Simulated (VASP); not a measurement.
**LiTi: structure and properties in VASP**

Aim: relax LiTi, then compute properties on the relaxed cell. The steps: rough relaxation of the start cell, full relaxation (SCAN), second relaxation, density, ELF and potential (SCAN) and bands along the symmetry lines (SCAN). The cell is invented: other elements were put on sites of a known structure type. It may not be a known or stable phase.

Main program and level: VASP 6.6.1; SCAN; plane waves and PAW (Li_sv, Ti_sv); invented cell.

Most raw output is cut from this account.

## (1) Starting point

Before any relaxation, the start is as follows. It takes space group P6_3/mmc (No. 194, hexagonal). Conventional cell: a = 3.380 Å, b = 3.380 Å, c = 4.488 Å, α = 90.00°, β = 90.00°, γ = 120.00°. Nearest to Li lie 2 Li at 2.24 Å and 6 Ti at 2.25 Å. Nearest to Ti lie 6 Li at 2.25 Å. Farther neighbours are not listed.

Coordinates:

```xyz
4
Lattice="3.3802 0.0000 0.0000 -1.6901 2.9274 0.0000 0.0000 0.0000 4.4878" Properties=species:S:1:pos:R:3 pbc="T T T"
Li    0.0000    0.0000    0.0000
Li    0.0000    0.0000    2.2439
Ti    0.0000    1.9516    1.1220
Ti    1.6901    0.9758    3.3659
```

## (2) Rough relaxation of the start cell

The start is only an estimate, so a cheap relaxation brings it near a minimum before any careful run. SCAN adds the kinetic-energy density; it is numerically more delicate than r2SCAN.

INCAR reads:

```
SYSTEM = LiTi
PREC = Normal
ENCUT = 650
EDIFF = 1E-05
NELM = 60
ISMEAR = 1
SIGMA = 0.2
LREAL = .FALSE.
ALGO = Normal
METAGGA = SCAN
LASPH = .TRUE.
NBANDS = 21
LORBIT = 11
LWAVE = .FALSE.
LCHARG = .FALSE.
KPAR = 2
IBRION = 2
NSW = 40
ISIF = 3
EDIFFG = -0.04
```

POSCAR reads:

```
LiTi
1.0
    3.3802237300      0.0000000000      0.0000000000
   -1.6901118600      2.9273596200      0.0000000000
    0.0000000000      0.0000000000      4.4878212200
Li Ti
2 2
Direct
    0.0000000000      0.0000000000      0.0000000000
    0.0000000000      0.0000000000      0.5000000000
    0.3333333300      0.6666666700      0.2500000000
    0.6666666700      0.3333333300      0.7500000000
```

KPOINTS reads:

```
Automatic mesh
0
Gamma
6 6 4
0 0 0
```

Potentials, in the order of the species: Li_sv and Ti_sv (PBE family, release 64).

Command:

```
$ mpirun -np 2 vasp_std
```

The job ended after 16 min (2 MPI ranks of AMD EPYC 7R43, shared host; peak memory 0.26 GiB).

The k-mesh is coarse for a metal. This relaxation is a rough one on cheap settings, only to bring the start near its minimum. The PAW data sets were made with PBE, which is usual practice but a small mismatch for other functionals. After so large a change of volume the plane waves of the start cell no longer fit, so the final stress carries a basis-set error. The run keeps the 24 symmetry operations of its start, so it cannot find a distortion of lower symmetry.

Step by step:

| step | energy less that of the first step (eV) | largest force (eV/Å) | pressure (GPa) | volume (Å³) |
| --- | --- | --- | --- | --- |
| 1 | 0.0000 | 0.0000 | 46.63 | 44.41 |
| 2 | -2.8078 | 0.0000 | -0.42 | 68.51 |
| 3 | -2.8079 | 0.0000 | -1.09 | 69.25 |
| 4 | -2.9687 | 0.0000 | -1.19 | 69.02 |
| 5 | -3.4868 | 0.0000 | -2.73 | 67.43 |
| 6 | -3.5061 | 0.0000 | -3.62 | 59.94 |
| 7 | -3.7288 | 0.0000 | -3.83 | 65.78 |
| 8 | -3.8520 | 0.0000 | -4.79 | 63.12 |
| 9 | -3.8444 | 0.0000 | -4.32 | 64.17 |
| 10 | -3.8486 | 0.0000 | 6.75 | 55.29 |
| 11 | -3.9249 | 0.0000 | 0.01 | 59.18 |
| 12 | -3.9253 | 0.0000 | 0.21 | 59.03 |
| 13 | -3.9256 | 0.0000 | 0.38 | 58.93 |
| 14 | -3.9229 | 0.0000 | -0.60 | 59.54 |
| 15 | -3.9252 | 0.0000 | -0.06 | 59.20 |

| cell as run | before | after | change |
| --- | --- | --- | --- |
| a (Å) | 3.380 | 4.434 | +31.2 % |
| b (Å) | 3.380 | 4.434 | +31.2 % |
| c (Å) | 4.488 | 3.477 | -22.5 % |
| volume (Å³/atom) | 11.10 | 14.80 | +33.3 % |

The relaxed structure:

```xyz
4
Lattice="4.4340 0.0000 0.0000 -2.2170 3.8399 0.0000 0.0000 0.0000 3.4771" Properties=species:S:1:pos:R:3 pbc="T T T"
Li    0.0000    0.0000    0.0000
Li    0.0000    0.0000    1.7386
Ti    0.0000    2.5600    0.8693
Ti    2.2170    1.2800    2.6078
```

This step gave:

```
electrons                              : 30
bands                                  : 21
irreducible k-points                   : 21
symmetry operations                    : 24
free energy (TOTEN)                    : -33.55 eV
energy at zero smearing                : -33.55 eV
Fermi energy                           : 5.560 eV
pressure                               : -0.05829 GPa
metallic, judged on the points sampled : yes
SCF cycles over all ionic steps        : 186
```

It ends with forces that vanish by symmetry and a pressure of -0.06 GPa.

## (3) Full relaxation (SCAN)

Properties are meant for the cell that this level of theory prefers, so cell and atoms are relaxed first (ISIF = 3) until forces and stress are small; EDIFFG sets the threshold.

INCAR reads:

```
SYSTEM = LiTi
PREC = Accurate
ENCUT = 650
EDIFF = 1E-06
NELM = 100
ISMEAR = 1
SIGMA = 0.2
LREAL = .FALSE.
ALGO = Normal
METAGGA = SCAN
LASPH = .TRUE.
NBANDS = 21
LORBIT = 11
LWAVE = .FALSE.
LCHARG = .FALSE.
KPAR = 2
IBRION = 2
NSW = 60
ISIF = 3
EDIFFG = -0.01
```

POSCAR reads:

```
LiTi
1.0
    4.4339709354      0.0000000020      0.0000000000
   -2.2169854594      3.8399314674      0.0000000000
    0.0000000000      0.0000000000      3.4771260891
Li Ti
2 2
Direct
    0.0000000000      0.0000000000      0.0000000000
    0.0000000000      0.0000000000      0.5000000000
    0.3333333300      0.6666666700      0.2500000000
    0.6666666700      0.3333333300      0.7500000000
```

KPOINTS reads:

```
Automatic mesh
0
Gamma
7 7 8
0 0 0
```

Command:

```
$ mpirun -np 2 vasp_std
```

It took 27 min on 2 MPI ranks; peak memory 0.46 GiB; 54 min of CPU time.

The steps of the relaxation:

| step | energy less that of the first step (eV) | largest force (eV/Å) | pressure (GPa) | volume (Å³) |
| --- | --- | --- | --- | --- |
| 1 | 0.0000 | 0.0000 | 2.47 | 59.20 |
| 2 | -0.0261 | 0.0000 | -0.14 | 61.17 |
| 3 | -0.0240 | 0.0000 | -0.93 | 61.76 |
| 4 | -0.0257 | 0.0000 | -0.52 | 61.43 |
| 5 | -0.0284 | 0.0000 | -0.14 | 61.11 |
| 6 | -0.0285 | 0.0000 | -0.11 | 61.08 |
| 7 | -0.0286 | 0.0000 | -0.04 | 61.04 |

| conventional cell, symmetrised | before | after | change |
| --- | --- | --- | --- |
| a (Å) | 4.434 | 4.527 | +2.1 % |
| b (Å) | 4.434 | 4.527 | +2.1 % |
| c (Å) | 3.477 | 3.439 | -1.1 % |
| volume (Å³/atom) | 14.80 | 15.26 | +3.1 % |

Final coordinates:

```cif
data_structure
_symmetry_space_group_name_H-M 'P 1'
_symmetry_Int_Tables_number 1
_cell_length_a 4.5269
_cell_length_b 4.5269
_cell_length_c 3.4393
_cell_angle_alpha 90.000
_cell_angle_beta 90.000
_cell_angle_gamma 120.000
_cell_volume 61.04
loop_
_atom_site_label
_atom_site_type_symbol
_atom_site_fract_x
_atom_site_fract_y
_atom_site_fract_z
_atom_site_occupancy
Li1 Li 0.00000 0.00000 0.00000 1
Li2 Li 0.00000 0.00000 0.50000 1
Ti3 Ti 0.33333 0.66667 0.25000 1
Ti4 Ti 0.66667 0.33333 0.75000 1
```

This step gave:

```
irreducible k-points            : 40
free energy (TOTEN)             : -33.77 eV
energy at zero smearing         : -33.77 eV
Fermi energy                    : 5.315 eV
pressure                        : -0.03954 GPa
SCF cycles over all ionic steps : 86
```

It ends with forces that vanish by symmetry and a pressure of -0.04 GPa.

## (4) Second relaxation

The basis stayed that of the start cell while the cell moved. A rerun from the cell reached resets it; the error of the finite cutoff stays.

INCAR is that of step 3.

POSCAR reads:

```
LiTi
1.0
    4.5269264304      0.0000000023      0.0000000000
   -2.2634632065      3.9204332873      0.0000000000
    0.0000000000      0.0000000000      3.4393001853
Li Ti
2 2
Direct
    0.0000000000      0.0000000000      0.0000000000
    0.0000000000      0.0000000000      0.5000000000
    0.3333333300      0.6666666700      0.2500000000
    0.6666666700      0.3333333300      0.7500000000
```

KPOINTS is that of step 3.

Command:

```
$ mpirun -np 2 vasp_std
```

Run time: 7.7 min. Hardware: 2 MPI ranks; peak memory 0.46 GiB; 15 min of CPU time.

Little changed from the start: no atom moved by 0.005 Å and no cell edge by 0.1 %.

This step gave:

- energy at zero smearing: -33.78 eV
- Fermi energy: 5.321 eV
- pressure: 0.001427 GPa
- SCF cycles over all ionic steps: 29

It ends with forces that vanish by symmetry and a pressure of 0.00 GPa. The volume moved by only 0.09 %, so the volume is settled.

## (5) Density, ELF and potential (SCAN)

The relaxed cell gets a fresh self-consistent run, on a basis set for its own volume, to fix the density and to check the remaining stress.

INCAR, as its differences from that of step 4:

```diff
@@ -14,7 +14,5 @@
 LWAVE = .FALSE.
-LCHARG = .FALSE.
-KPAR = 2
-IBRION = 2
-NSW = 60
-ISIF = 3
-EDIFFG = -0.01
+LCHARG = .TRUE.
+ISIF = 2
+LELF = .TRUE.
+LVHAR = .TRUE.
```

POSCAR reads:

```
LiTi
1.0
    4.5242456332      0.0000000023      0.0000000000
   -2.2621228079      3.9181116488      0.0000000000
    0.0000000000      0.0000000000      3.4402816606
Li Ti
2 2
Direct
    0.0000000000      0.0000000000      0.0000000000
    0.0000000000      0.0000000000      0.5000000000
    0.3333333300      0.6666666700      0.2500000000
    0.6666666700      0.3333333300      0.7500000000
```

KPOINTS is that of step 4.

Command:

```
$ mpirun -np 2 vasp_std
```

Wall time 5 min (2 MPI ranks); peak memory 0.32 GiB; 9.9 min of CPU time.

Numbers from this step:

```yaml
scf_cycles: 18
bands: 22
pressure: -5.47e-4 GPa
```

Valence electrons inside each PAW sphere by angular momentum. Sphere charges, by row:

| atom | s (e) | p (e) | d (e) | tot (e) |
| --- | --- | --- | --- | --- |
| Li1 | 2.063 | 0.064 | 0 | 2.127 |
| Li2 | 2.063 | 0.064 | 0 | 2.127 |
| Ti3 | 2.21 | 6.101 | 1.706 | 10.02 |
| Ti4 | 2.21 | 6.101 | 1.706 | 10.02 |

Valence density in the ac plane at fractional y = 0.000, with atoms of Li within 0.2 Å of it. It is the smooth field of the valence electrons, not physical close to the nuclei.

Values in units of 1e0 e/Å³, 10 rows by 14 columns, each cell a mean:
```
5.0 1.6 0.2 0.1 0.1 0.1 0.1 0.1 0.1 0.1 0.1 0.1 0.4 2.8
0.5 0.2 0.1 0.1 0.1 0.2 0.2 0.2 0.2 0.2 0.1 0.1 0.1 0.3
0.2 0.1 0.1 0.1 0.1 0.2 0.2 0.2 0.2 0.2 0.1 0.1 0.1 0.1
2.2 0.7 0.1 0.1 0.1 0.1 0.2 0.2 0.2 0.1 0.1 0.1 0.2 1.3
8.8 2.8 0.2 0.1 0.1 0.1 0.1 0.1 0.1 0.1 0.1 0.1 0.7 5.0
5.0 1.6 0.2 0.1 0.1 0.1 0.1 0.1 0.1 0.1 0.1 0.1 0.4 2.8
0.5 0.2 0.1 0.1 0.1 0.2 0.2 0.2 0.2 0.1 0.1 0.1 0.1 0.3
0.2 0.1 0.1 0.1 0.1 0.2 0.2 0.2 0.2 0.2 0.1 0.1 0.1 0.1
2.2 0.7 0.1 0.1 0.1 0.2 0.2 0.2 0.2 0.1 0.1 0.1 0.2 1.3
8.8 2.8 0.2 0.1 0.1 0.1 0.1 0.1 0.1 0.1 0.1 0.1 0.7 5.0
```
Columns run along a (4.5 Å), rows up along c (3.4 Å). Atoms in or near the plane, at fractional coordinates: Li at (0.00, 0.00), Li at (0.00, 0.50).

Electrostatic potential energy in the ac plane at fractional y = 0.000, with atoms of Li within 0.2 Å of it. With pseudopotentials it is smooth inside the atoms' cores, unlike the true potential.

Values in eV, 10 rows by 14 columns, each cell a mean:
```
-40 -22  -5   0   2   1   0   0   1   2   1  -1  -9 -31
-13  -8  -3   1   2   1   0   0   0   2   1   0  -5 -10
 -9  -6  -2   1   2   1   0  -1   0   1   2   0  -4  -8
-27 -14  -4   0   2   1   0   0   1   2   1  -1  -6 -20
-46 -29  -6   0   2   1   1   0   1   2   1  -2 -12 -40
-40 -22  -5   0   2   1   1   0   1   2   1  -1  -9 -31
-13  -8  -3   1   2   1   0   0   0   1   2   0  -5 -10
 -9  -6  -2   1   2   1   0  -1   0   1   2   0  -4  -8
-27 -14  -4   0   2   1   0   0   1   2   1  -1  -6 -20
-46 -29  -6   0   2   1   1   0   1   2   1  -2 -12 -40
```
Columns run along a (4.5 Å; values clipped at the 3rd and 97th percentile), rows up along c (3.4 Å). Atoms in or near the plane, at fractional coordinates: Li at (0.00, 0.00), Li at (0.00, 0.50).

ELF in the ac plane at fractional y = 0.000, with atoms of Li within 0.2 Å of it. It is the smooth field of the valence electrons, not physical close to the nuclei.

Values in units of 1e-1, 10 rows by 14 columns, each cell a mean:
```
8.5 3.5 0.5 4.0 5.5 4.4 3.0 2.6 3.5 5.0 5.4 2.2 0.8 5.9
1.0 0.4 1.7 5.2 5.6 4.1 2.6 2.2 3.1 4.8 5.8 3.9 0.8 0.5
0.2 0.3 2.3 5.6 5.6 4.0 2.5 2.2 3.0 4.7 5.9 4.5 1.2 0.2
5.0 1.5 0.8 4.5 5.5 4.3 2.8 2.4 3.3 4.9 5.6 2.9 0.6 2.9
9.4 5.6 0.4 3.6 5.4 4.5 3.2 2.7 3.7 5.0 5.3 1.8 1.4 8.3
8.5 3.5 0.5 4.0 5.5 4.4 3.0 2.6 3.5 5.0 5.4 2.2 0.8 5.9
1.0 0.4 1.7 5.2 5.6 4.1 2.6 2.2 3.1 4.8 5.8 3.9 0.8 0.5
0.2 0.3 2.3 5.6 5.6 4.0 2.5 2.2 3.0 4.7 5.9 4.5 1.2 0.2
5.0 1.5 0.9 4.5 5.5 4.3 2.8 2.4 3.3 4.9 5.6 2.9 0.6 2.9
9.4 5.6 0.4 3.6 5.4 4.5 3.2 2.7 3.7 5.0 5.3 1.8 1.4 8.3
```
Columns run along a (4.5 Å), rows up along c (3.4 Å). Atoms in or near the plane, at fractional coordinates: Li at (0.00, 0.00), Li at (0.00, 0.50).

In this run the pressure is 0.00 GPa, small enough to go on; single stress components reach 0.01 GPa.

## (6) Bands along the symmetry lines (SCAN)

Levels along the symmetry lines show where the bands peak and cross; KPOINTS_OPT computes them in the converged potential.

INCAR reads:

```
SYSTEM = LiTi
PREC = Accurate
ENCUT = 650
EDIFF = 1E-06
NELM = 100
ISMEAR = 1
SIGMA = 0.2
LREAL = .FALSE.
ALGO = Normal
METAGGA = SCAN
LASPH = .TRUE.
NBANDS = 29
LORBIT = 11
LWAVE = .FALSE.
LCHARG = .FALSE.
KPAR = 2
```

POSCAR is that of step 5.

KPOINTS is that of step 5.

KPOINTS_OPT reads:

```
Line mode
16
Line-mode
Reciprocal
  0.00000000   0.00000000   0.00000000 GAMMA
  0.50000000   0.00000000   0.00000000 M

  0.50000000   0.00000000   0.00000000 M
  0.33333333   0.33333333   0.00000000 K

  0.33333333   0.33333333   0.00000000 K
  0.00000000   0.00000000   0.00000000 GAMMA

  0.00000000   0.00000000   0.00000000 GAMMA
  0.00000000   0.00000000   0.50000000 A

  0.00000000   0.00000000   0.50000000 A
  0.50000000   0.00000000   0.50000000 L

  0.50000000   0.00000000   0.50000000 L
  0.33333333   0.33333333   0.50000000 H

  0.33333333   0.33333333   0.50000000 H
  0.00000000   0.00000000   0.50000000 A

  0.50000000   0.00000000   0.50000000 L
  0.50000000   0.00000000   0.00000000 M

  0.33333333   0.33333333   0.00000000 K
  0.33333333   0.33333333   0.50000000 H
```

Command:

```
$ mpirun -np 2 vasp_std
```

Run time: 16 min. Hardware: 2 MPI ranks; peak memory 0.53 GiB.

Numbers from this step:

```
SCF cycles : 21
bands      : 29
pressure   : 0.002817 GPa
```

The electronic bands at the labelled points (eV, zero at the Fermi level; # counts the bands kept in this run):

| point | #2 | #3 | #4 | #5 | #6 | #7 | #8 | #9 |
| --- | --- | --- | --- | --- | --- | --- | --- | --- |
| Γ | -1.31 | -1.31 | -1.12 | 0.66 | 0.66 | 1.01 | 1.01 | 1.58 |
| 0.47 of the way | -1.46 | -1.07 | -0.96 | 0.49 | 0.73 | 0.84 | 0.99 | 1.40 |
| M | -2.30 | -1.18 | -0.29 | 0.67 | 0.85 | 0.86 | 0.89 | 1.00 |
| 0.47 of the way | -2.39 | -1.44 | -0.16 | 0.61 | 0.70 | 0.87 | 1.06 | 1.14 |
| K | -3.00 | -1.66 | 0.25 | 0.25 | 0.56 | 0.96 | 1.41 | 1.41 |
| 0.47 of the way | -1.47 | -1.37 | -0.72 | 0.53 | 0.73 | 0.78 | 1.04 | 1.24 |
| Γ | -1.31 | -1.31 | -1.12 | 0.66 | 0.66 | 1.01 | 1.01 | 1.58 |
| 0.47 of the way | -1.24 | -1.24 | -1.05 | -0.05 | -0.05 | 1.32 | 1.32 | 2.01 |
| A | -2.46 | -0.92 | -0.92 | -0.92 | -0.92 | 2.28 | 2.28 | 2.28 |
| 0.47 of the way | -2.17 | -0.78 | -0.78 | -0.68 | -0.68 | 1.80 | 1.80 | 1.87 |
| L | -1.78 | -0.36 | -0.36 | -0.26 | -0.26 | 0.99 | 0.99 | 1.25 |
| 0.53 of the way | -1.60 | -0.59 | -0.59 | -0.24 | -0.24 | 0.89 | 0.89 | 1.52 |
| H | -1.39 | -0.81 | -0.81 | -0.25 | -0.25 | 0.86 | 0.86 | 1.70 |
| 0.47 of the way | -1.98 | -0.75 | -0.75 | -0.49 | -0.49 | 1.41 | 1.41 | 1.77 |
| A | -2.46 | -0.92 | -0.92 | -0.92 | -0.92 | 2.28 | 2.28 | 2.28 |
| jump to L | -1.78 | -0.36 | -0.36 | -0.26 | -0.26 | 0.99 | 0.99 | 1.25 |
| 0.53 of the way | -1.99 | -0.78 | -0.16 | 0.09 | 0.24 | 0.55 | 0.70 | 1.57 |
| M | -2.30 | -1.18 | -0.29 | 0.67 | 0.85 | 0.86 | 0.89 | 1.00 |
| jump to K | -3.00 | -1.66 | 0.25 | 0.25 | 0.56 | 0.96 | 1.41 | 1.41 |
| 0.47 of the way | -2.38 | -1.43 | -0.02 | -0.02 | 0.06 | 0.63 | 1.44 | 1.44 |
| H | -1.39 | -0.81 | -0.81 | -0.25 | -0.25 | 0.86 | 0.86 | 1.70 |

Of the projections kept (Li, Ti), the largest for each band there, as a share of the weight inside these atoms' spheres; weight between the spheres isn't counted:

| point | #2 | #3 | #4 | #5 | #6 | #7 | #8 | #9 |
| --- | --- | --- | --- | --- | --- | --- | --- | --- |
| Γ | Ti 0.92 | Ti 0.92 | Ti 0.98 | Ti 1.00 | Ti 1.00 | Ti 1.00 | Ti 1.00 | Ti 0.99 |
| M | Ti 0.73 | Ti 0.96 | Ti 0.86 | Ti 1.00 | Ti 0.99 | Ti 0.99 | Ti 1.00 | Ti 0.99 |
| K | Ti 0.93 | Ti 0.74 | Ti 0.98 | Ti 0.98 | Ti 0.99 | Ti 0.98 | Ti 1.00 | Ti 1.00 |
| Γ | Ti 0.92 | Ti 0.92 | Ti 0.98 | Ti 1.00 | Ti 1.00 | Ti 1.00 | Ti 1.00 | Ti 0.99 |
| A | Ti 0.82 | Ti 0.98 | Ti 0.98 | Ti 0.98 | Ti 0.98 | Ti 0.99 | Ti 0.99 | Ti 0.99 |
| L | Ti 0.93 | Ti 0.88 | Ti 0.88 | Ti 0.99 | Ti 0.99 | Ti 0.97 | Ti 0.97 | Ti 0.99 |

There is no gap at this level.

Of the bands kept, 3 cross the Fermi level on this path.

## (7) What came out

```json
{
 "relaxed volume": "15.25 Å³/atom",
 "relaxed conventional cell a, b, c": "4.524, 4.524, 3.440 Å; angles 90.0, 90.0, 120.0°",
 "space group after relaxing, within 0.02 Å": "P6_3/mmc (No. 194)",
 "band gap": "none, a metal"
}
```

**Reading.** With SCAN, LiTi relaxes to 15.25 Å³/atom in space group P6_3/mmc (held by the symmetry of the run) and comes out as a metal. Bands along the symmetry lines (SCAN): Of the bands kept, 3 cross the Fermi level on this path. No search among competing phases was made. All values are for a static lattice at zero temperature.

[Lines on the potential files, build, host, timing and source positions are cut from VASP's logs without a mark.]

[Logs are printed without paths, hosts, clocks, repeated set-up lines and the standing remarks that a program may print on its own settings, such as how far it seeks lower states.]

[Hosts, paths, dates, database ids (printed as entryN), source tags and the programs' standing remarks are cut or masked in the printed files.]

[A measured line is paired with the nearest computed mode of its activity, which favours agreement.]

[In band tables of VASP the shares of atoms and orbitals are scaled to a sum of 1 inside the atoms' spheres.]
